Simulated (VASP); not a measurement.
# GdGa2 (P6/mmm) in VASP: further runs

GdGa2 is run at these levels: PBEsol; tasks: single point.

Program: VASP 6.6.1. These are calculated values, not measurements. Logs are shortened: lines on timing, memory, paths and dates and some standing lists are left out, and cuts for length are marked.

## 1. The cell of the first run

The structure is hexagonal, space group P6/mmm (No. 191). The conventional cell has a = 4.223 Å, b = 4.223 Å, c = 4.137 Å, α = 90.00°, β = 90.00°, γ = 120.00°. Gd (site symmetry 6/mmm) has 12 Ga at 3.20 Å and 8 Gd at 4.14 to 4.22 Å within 4.3 Å. Ga (site symmetry -6m2) has 3 Ga at 2.44 Å and 6 Gd at 3.20 Å within 3.2 Å.

## 2. Single point, PBEsol, collinear spin, ferromagnetic start

INCAR

```
PREC     = Accurate       # precision mode
ENCUT    = 520            # plane-wave cutoff, eV
EDIFF    = 1E-7           # SCF threshold, eV
ISMEAR   = -1             # smearing method
SIGMA    = 0.03           # smearing width, eV
LREAL    = False          # projectors in reciprocal space
LASPH    = True           # aspherical terms in the spheres
NELM     = 150            # most SCF steps
ALGO     = Normal         # electronic algorithm
ISIF     = 2              # what is computed and relaxed
LWAVE    = False          # write WAVECAR
LCHARG   = False          # write CHGCAR
ISPIN    = 2              # spin polarisation
MAGMOM   = 7 0 0          # initial moments
LORBIT   = 11             # projections on sites
LMAXMIX  = 6              # l up to which the mixer works
GGA      = PS             # functional
NBANDS   = 33             # bands
```

KPOINTS

```
regular mesh
0
Gamma
  6 6 5
```

POSCAR

```
GdGa2
1.0
    4.2230000000      0.0000000000      0.0000000000
   -2.1115000000      3.6572252802      0.0000000000
    0.0000000000      0.0000000000      4.1370000000
Gd Ga
1 2
Direct
    0.0000000000      0.0000000000      0.0000000000
    0.3333333333      0.6666666667      0.5000000000
    0.6666666667      0.3333333333      0.5000000000
```

Potentials or basis: VASP PAW PBE potentials, release 64 (Gd, Ga_d).

Started as:

```bash
> cat potpaw_PBE.64/Gd/POTCAR potpaw_PBE.64/Ga_d/POTCAR > POTCAR
> mpirun -np 1 vasp_std > vasp.out
```

OUTCAR:

```text
PREC = Accurate
   ENCUT = 520
   EDIFF = 1E-7
   ISMEAR = -1
   LREAL = False
   LASPH = True
   NELM = 150
   ISIF = 2
   ISPIN = 2
   LORBIT = 11
   GGA = PS

 ion  position               nearest neighbor table
   1  0.000  0.000  0.000-   2 3.20   3 3.20   2 3.20   3 3.20   3 3.20   3 3.20   2 3.20   2 3.20
                             3 3.20   3 3.20   2 3.20   2 3.20
   2  0.333  0.667  0.500-   3 2.44   3 2.44   3 2.44   1 3.20   1 3.20   1 3.20   1 3.20   1 3.20
                             1 3.20
   3  0.667  0.333  0.500-   2 2.44   2 2.44   2 2.44   1 3.20   1 3.20   1 3.20   1 3.20   1 3.20
                             1 3.20

  LATTYP: Found a hexagonal cell.
 ALAT       =     4.2230000000
 C/A-ratio  =     0.9796353303

  Lattice vectors:

 A1 = (   4.2230000000,   0.0000000000,   0.0000000000)
 A2 = (  -2.1115000000,   3.6572252802,   0.0000000000)
 A3 = (   0.0000000000,   0.0000000000,   4.1370000000)

Analysis of symmetry for initial positions (statically):
=====================================================================
 Subroutine PRICEL returns:
 Original cell was already a primitive cell.

 Routine SETGRP: Setting up the symmetry group for a
 hexagonal supercell.

 Subroutine GETGRP returns: Found 24 space group operations
 (whereof 24 operations were pure point group operations)
 out of a pool of 24 trial point group operations.

The static configuration has the point symmetry D_6h.

Analysis of symmetry for dynamics (positions and initial velocities):
=====================================================================
 Subroutine PRICEL returns:
 Original cell was already a primitive cell.

 Routine SETGRP: Setting up the symmetry group for a
 hexagonal supercell.

 Subroutine GETGRP returns: Found 24 space group operations
 (whereof 24 operations were pure point group operations)
 out of a pool of 24 trial point group operations.

The dynamic configuration has the point symmetry D_6h.

Analysis of structural, dynamic, and magnetic symmetry:
=====================================================================
 Subroutine PRICEL returns:
 Original cell was already a primitive cell.

 Routine SETGRP: Setting up the symmetry group for a
 hexagonal supercell.

 Subroutine GETGRP returns: Found 24 space group operations
[... 122 lines left out ...]
  volume/ion in A,a.u.               =      21.30       143.73
  Fermi-wavevector in a.u.,A,eV,Ry     =   1.445683  2.731944 28.436151  2.089998
  Thomas-Fermi vector in A             =   2.563837
   LORBIT       =     11    0 simple, 1 ext, 2 COOP (PROOUT), +10 PAW based schemes
   GGA     = PS    functional components
   LHFCALC =     F    Hartree Fock is set to
   AEXX    =    0.0000 exact exchange contribution
   IVDW    =     0    specifies the selected vdW correction
   LEPSILON=     F    determine dielectric tensor
   LRPA    =     F    only Hartree local field effects (RPA)
 spin polarized calculation
  energy-cutoff  :      520.00
  volume of cell :       63.89
 maximum number of plane-waves:      1740
 NGX is ok and might be reduce to    32
   NGX = 15   NGY = 15   NGZ = 15

 number of electron      44.0000005 magnetization       7.2518521

 Free energy of the ion-electron system (eV)
  ---------------------------------------------------
  ext. energy  EPLUGINS =         0.00000000
  ---------------------------------------------------
  free energy    TOTEN  =       -20.82404464 eV

  energy without entropy =      -20.82091918  energy(sigma->0) =      -20.82248191

 E-fermi :   4.4780     XC(G=0): -11.1117

 val. band max:        4.4609512989   @ k =   0.0000   0.0000   0.4000
 cond. band min:       4.4857739783   @ k =   0.3333  -0.0000   0.2000
 fundamental gap:      0.0248226794
 Fermi energy:         4.4780428901

 spin component 1

 k-point     1 :       0.0000    0.0000    0.0000
  band No.  band energies     occupation
      1     -40.5081      1.00000
      2     -17.8825      1.00000
      3     -17.8166      1.00000
      4     -17.8166      1.00000
      5     -10.1797      1.00000
      6     -10.0998      1.00000
[... 745 lines left out ...]
     32       9.3188      0.00000
     33      12.5919      0.00000
 Fermi energy:         4.4780428901

 spin component 2

 k-point     1 :       0.0000    0.0000    0.0000
  band No.  band energies     occupation
      1     -37.3561      1.00000
      2     -15.6344      1.00000
      3     -15.5402      1.00000
      4     -15.5402      1.00000
      5     -10.1795      1.00000
      6     -10.1047      1.00000
[... 745 lines left out ...]
     32      10.2322      0.00000
     33      13.0147      0.00000

------------------------ aborting loop because EDIFF is reached ----------------------------------------

  FORCE on cell =-STRESS in cart. coord.  units (eV):
  Direction    XX          YY          ZZ          XY          YZ          ZX
  --------------------------------------------------------------------------------------
  -------------------------------------------------------------------------------------
  Total       -1.0045052     -1.0045052     -0.8243189      0.0000000     -0.0000000      0.0000000
  in kB      -25.1886242    -25.1886242    -20.6703363      0.0000000     -0.0000000      0.0000000
  external PRESSURE =     -23.6825282 kB  Pullay stress =       0.0000000 kB

 VOLUME and BASIS-vectors are now :
 -----------------------------------------------------------------------------
  energy-cutoff  :      520.00
  volume of cell :       63.89
      direct lattice vectors                 reciprocal lattice vectors
     4.223000000  0.000000000  0.000000000     0.236798484  0.136715669  0.000000000
    -2.111500000  3.657225280  0.000000000     0.000000000  0.273431338  0.000000000
     0.000000000  0.000000000  4.137000000     0.000000000  0.000000000  0.241721054

 POSITION                                       TOTAL-FORCE (eV/Angst)
 -----------------------------------------------------------------------------------
      0.00000      0.00000      0.00000         0.000000      0.000000      0.000000
     -0.00000      2.43815      2.06850         0.000000     -0.000000      0.000000
      2.11150      1.21908      2.06850        -0.000000      0.000000      0.000000
 -----------------------------------------------------------------------------------
    total drift:                                0.000000      0.000000     -0.000000

  FREE ENERGIE OF THE ION-ELECTRON SYSTEM (eV)
  ---------------------------------------------------
  free  energy   TOTEN  =       -20.8240446432 eV

  energy  without entropy=      -20.8209191751  energy(sigma->0) =      -20.82248191

 total charge

# of ion       s       p       d       f       tot
--------------------------------------------------
    1        2.020   5.586   0.542   6.992  15.140
    2        0.901   0.914   9.949   0.000  11.764
    3        0.901   0.914   9.949   0.000  11.764
--------------------------------------------------
tot          3.821   7.414  20.441   6.992  38.667

 magnetization (x)

# of ion       s       p       d       f       tot
--------------------------------------------------
    1       -0.005  -0.073   0.132   6.813   6.867
    2       -0.011  -0.004   0.005   0.000  -0.010
    3       -0.011  -0.004   0.005   0.000  -0.010
--------------------------------------------------
tot         -0.026  -0.082   0.141   6.813   6.847
```

OSZICAR:

```text
N       E                     dE             d eps       ncg     rms          rms(c)
DAV:   1     0.290595403901E+03    0.29060E+03   -0.17905E+04  3772   0.603E+03
DAV:   2     0.404368631054E+02   -0.25016E+03   -0.22007E+03  3588   0.589E+02
[... 41 lines left out ...]
DAV:  44    -0.208240443923E+02   -0.25845E-07   -0.13760E-06  3597   0.338E-02    0.490E-02
DAV:  45    -0.208240451589E+02   -0.76655E-06   -0.14867E-06  4391   0.341E-02    0.171E-02
DAV:  46    -0.208240449994E+02    0.15946E-06   -0.29841E-07  3213   0.683E-03    0.136E-02
DAV:  47    -0.208240448008E+02    0.19860E-06   -0.14545E-07  2160   0.930E-03    0.116E-02
DAV:  48    -0.208240446906E+02    0.11017E-06   -0.11329E-07  2076   0.778E-03    0.812E-03
DAV:  49    -0.208240446432E+02    0.47439E-07   -0.62671E-08  1935   0.482E-03
   1 F= -.20824045E+02 E0= -.20822482E+02  d E =-.312547E-02  mag=     7.2519
```

Wall time 5.7 min (1 thread of Intel Xeon Platinum 8259CL at 2.50GHz (Skylake/Cascade Lake), shared host); peak memory 0.25 GiB.

What came out:

- Free energy: -20.8240 eV
- Pressure: -2.4 GPa
- Net moment: 7.25 μB per cell
- Site moments: Gd +6.87; Ga -0.01 μB
- Valence electrons inside the program's atomic spheres: Gd 15.14; Ga 11.76

Levels at points of the mesh, in eV from the Fermi level:
Spin up:
```
           k point  band 24  band 25  band 26  band 27  band 28  band 29
(0.00, 0.00, 0.00)    -0.92    -0.42     0.18     1.22     2.94     2.94
(0.50, 0.00, 0.00)    -1.07    -1.01    -0.67     2.52     3.44     3.65
```
Spin down:
```
           k point  band 15  band 16  band 17  band 18  band 19  band 20  band 21  band 22
(0.00, 0.00, 0.00)    -9.59    -0.66    -0.66    -0.14     0.18     0.18     0.61     0.61
(0.50, 0.00, 0.00)    -7.00    -6.31    -1.19    -0.55    -0.30     0.54     0.63     0.67
```

Caveat: the PAW data sets were made with another functional, which shifts forces and pressure a little; spin-orbit coupling is left out, which moves the levels of the heavy elements; semilocal functionals describe open f shells poorly, which spoils levels, moments and volumes.

(Continued in part 2 of 2.)
